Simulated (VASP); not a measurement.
# TaRu (P4/mmm) in VASP: a series of runs, part 2 of 2

VASP 6.6.1. Earlier steps stand in the parts before.

### 4 Single point, r2SCAN (strain +0.000 along x and y, -0.080 along z)

Input file POSCAR:

```
TaRu
1.0
    3.1870000000      0.0000000000      0.0000000000
    0.0000000000      3.1870000000      0.0000000000
    0.0000000000      0.0000000000      2.9320400000
Ta Ru
1 1
Direct
    0.5000000000      0.5000000000      0.5000000000
    0.0000000000      0.0000000000      0.0000000000
```

Input file INCAR.step1:

```
SYSTEM = TaRu
  ALGO = Normal
  EDIFF = 1E-5
  ENCUT = 550
  GGA = PE
  GGA_COMPAT = .False.
  ISMEAR = 0
  LASPH = .True.
  LCHARG = .False.
  LREAL = .False.
  LWAVE = .True.
  NBANDS = 20
  NELM = 120
  PREC = Accurate
  SIGMA = 0.15
```

Input file INCAR.step2:

```
SYSTEM = TaRu
  ALGO = Normal
  EDIFF = 1E-6
  ENCUT = 550
  GGA_COMPAT = .False.
  ISIF = 2
  ISMEAR = 0
  ISTART = 1
  LASPH = .True.
  LCHARG = .False.
  LMIXTAU = .True.
  LREAL = .False.
  LWAVE = .False.
  METAGGA = R2SCAN
  NBANDS = 20
  NELM = 120
  PREC = Accurate
  SIGMA = 0.15
```

Input file KPOINTS:

```
k-points
0
Gamma
  16 16 16
  0 0 0
```

Potentials or basis: VASP PAW PBE potentials, release 64 (Ta_pv, Ru_pv).

The run is started by

```sh
cat potpaw_PBE.64/Ta_pv/POTCAR potpaw_PBE.64/Ru_pv/POTCAR > POTCAR
cp INCAR.step1 INCAR
mpirun -np 1 vasp_std > vasp.out
cp INCAR.step2 INCAR
mpirun -np 1 vasp_std > vasp.out
```

OUTCAR:

```text
SYSTEM = TaRu
   EDIFF = 1E-6
   ENCUT = 550
   ISIF = 2
   ISMEAR = 0
   ISTART = 1
   LASPH = .True.
   LREAL = .False.
   METAGGA = R2SCAN
   NELM = 120
   PREC = Accurate

 ion  position               nearest neighbor table
   1  0.500  0.500  0.500-   2 2.69   2 2.69   2 2.69   2 2.69   2 2.69   2 2.69   2 2.69   2 2.69

   2  0.000  0.000  0.000-   1 2.69   1 2.69   1 2.69   1 2.69   1 2.69   1 2.69   1 2.69   1 2.69

  LATTYP: Found a simple tetragonal cell.
 ALAT       =     3.1870000000
 C/A-ratio  =     0.9200000000

  Lattice vectors:

 A1 = (   3.1870000000,   0.0000000000,   0.0000000000)
 A2 = (   0.0000000000,   3.1870000000,   0.0000000000)
 A3 = (   0.0000000000,   0.0000000000,   2.9320400000)

Analysis of symmetry for initial positions (statically):
=====================================================================
 Subroutine PRICEL returns:
 Original cell was already a primitive cell.

 Routine SETGRP: Setting up the symmetry group for a
 simple tetragonal supercell.

[... 161 lines left out ...]
  ---------------------------------------------------
  free energy    TOTEN  =       -74.55286540 eV

  energy without entropy =      -74.52766507  energy(sigma->0) =      -74.54026524

 E-fermi :  10.2020     XC(G=0): -14.8659

 val. band max:       10.2012827042   @ k =   0.1250   0.1250   0.4375
 cond. band min:      10.2041232469   @ k =   0.5000   0.2500   0.1875
 fundamental gap:      0.0028405427
 Fermi energy:        10.2020452412

 k-point     1 :       0.0000    0.0000    0.0000
  band No.  band energies     occupation
      1     -34.4367      2.00000
      2     -34.4367      2.00000
      3     -34.2782      2.00000
      4     -25.8839      2.00000
      5     -25.8839      2.00000
      6     -25.6958      2.00000
[... 541 lines left out ...]
     19      18.8010      0.00000
     20      20.6742      0.00000

 [... further k-points ...]

------------------------ aborting loop because EDIFF is reached ----------------------------------------

  FORCE on cell =-STRESS in cart. coord.  units (eV):
  Direction    XX          YY          ZZ          XY          YZ          ZX
  --------------------------------------------------------------------------------------
  -------------------------------------------------------------------------------------
  Total        2.8509741      2.8509741      4.1813026      0.0000000      0.0000000      0.0000000
  in kB      153.3803909    153.3803909    224.9511226      0.0000000      0.0000000      0.0000000
  external PRESSURE =     177.2373014 kB  Pullay stress =       0.0000000 kB

 VOLUME and BASIS-vectors are now :
 -----------------------------------------------------------------------------
  energy-cutoff  :      550.00
  volume of cell :       29.78
      direct lattice vectors                 reciprocal lattice vectors
     3.187000000  0.000000000  0.000000000     0.313774710  0.000000000  0.000000000
     0.000000000  3.187000000  0.000000000     0.000000000  0.313774710  0.000000000
     0.000000000  0.000000000  2.932040000     0.000000000  0.000000000  0.341059467

 POSITION                                       TOTAL-FORCE (eV/Angst)
 -----------------------------------------------------------------------------------
      1.59350      1.59350      1.46602         0.000000      0.000000      0.000000
      0.00000      0.00000      0.00000         0.000000      0.000000      0.000000
 -----------------------------------------------------------------------------------
    total drift:                                0.000000      0.000000     -0.000000

  FREE ENERGIE OF THE ION-ELECTRON SYSTEM (eV)
  ---------------------------------------------------
  free  energy   TOTEN  =       -74.5528654032 eV

  energy  without entropy=      -74.5276650689  energy(sigma->0) =      -74.54026524
```

OUTCAR.step1:

```text
SYSTEM = TaRu
   EDIFF = 1E-5
   ENCUT = 550
   GGA = PE
   ISMEAR = 0
   LASPH = .True.
   LREAL = .False.
[... 774 lines left out ...]
      1.59350      1.59350      1.46602         0.000000      0.000000      0.000000
      0.00000      0.00000      0.00000         0.000000      0.000000      0.000000
 -----------------------------------------------------------------------------------
    total drift:                                0.000000      0.000000     -0.000000

  FREE ENERGIE OF THE ION-ELECTRON SYSTEM (eV)
  ---------------------------------------------------
  free  energy   TOTEN  =       -21.4702035199 eV

  energy  without entropy=      -21.4439821839  energy(sigma->0) =      -21.45709285
```

Run time: 14 min. Hardware: 1 thread of AMD EPYC 9755, shared host; peak memory 0.33 GiB.

Results:

```
Free energy            : -74.5529 eV
Pressure               : 17.7 GPa
Band gap on the k mesh : zero (an odd number of electrons rules out a gap without spin polarisation)
```

Levels at points of the mesh, in eV from the Fermi level:
```tsv
k point	band 10	band 11	band 12	band 13	band 14	band 15
(0.00, 0.00, 0.00)	-3.20	-2.23	-2.23	0.54	1.96	4.79
(0.50, 0.00, 0.00)	-2.84	-2.78	-2.15	-1.31	-0.19	0.72
(0.50, 0.50, 0.00)	-3.80	-0.50	-0.42	0.24	0.24	0.89
(0.00, 0.00, 0.50)	-2.95	-2.95	-2.29	-1.77	-0.49	-0.49
(0.50, 0.00, 0.50)	-4.89	-0.33	0.97	1.04	1.15	2.36
(0.50, 0.50, 0.50)	-3.45	-3.45	-2.80	-0.33	0.21	4.65
```

Caveat: the cell differs from its parent crystal (strain +0.000 along x and y, -0.080 along z); the stress differs along the axes, from 15 to 22 GPa; the PAW data sets were made with another functional, which shifts forces and pressure a little; spin-orbit coupling is left out, which moves the levels of the heavy elements.

### 5 Summary

| cell | gap on the mesh (eV) | pressure (GPa) |
| --- | --- | --- |
| a = 2.932, b = 2.932, c = 3.314 Å, 2 atoms | none | 34.4 |
| a = 2.932, b = 2.932, c = 3.442 Å, 2 atoms | none | 20.3 |
| a = 3.187, b = 3.187, c = 2.932 Å, 2 atoms | none | 17.7 |

Alike in all rows: task single point; level r2SCAN; potentials or basis VASP PAW PBE potentials, release 64 (Ta_pv, Ru_pv); no spin polarisation; k mesh 16 × 16 × 16; cutoff (eV) 550; smearing gaussian 0.15 eV.

Caveats: the PAW data sets were made with another functional, which shifts forces and pressure a little; spin-orbit coupling is left out, which moves the levels of the heavy elements; the cell stands under pressure (at least some runs); the stress differs along the axes, from 13 to 24 GPa (at least some runs); the stress differs along the axes, from 15 to 22 GPa (at least some runs).

Absolute energies hang on the potentials; compare differences alone.
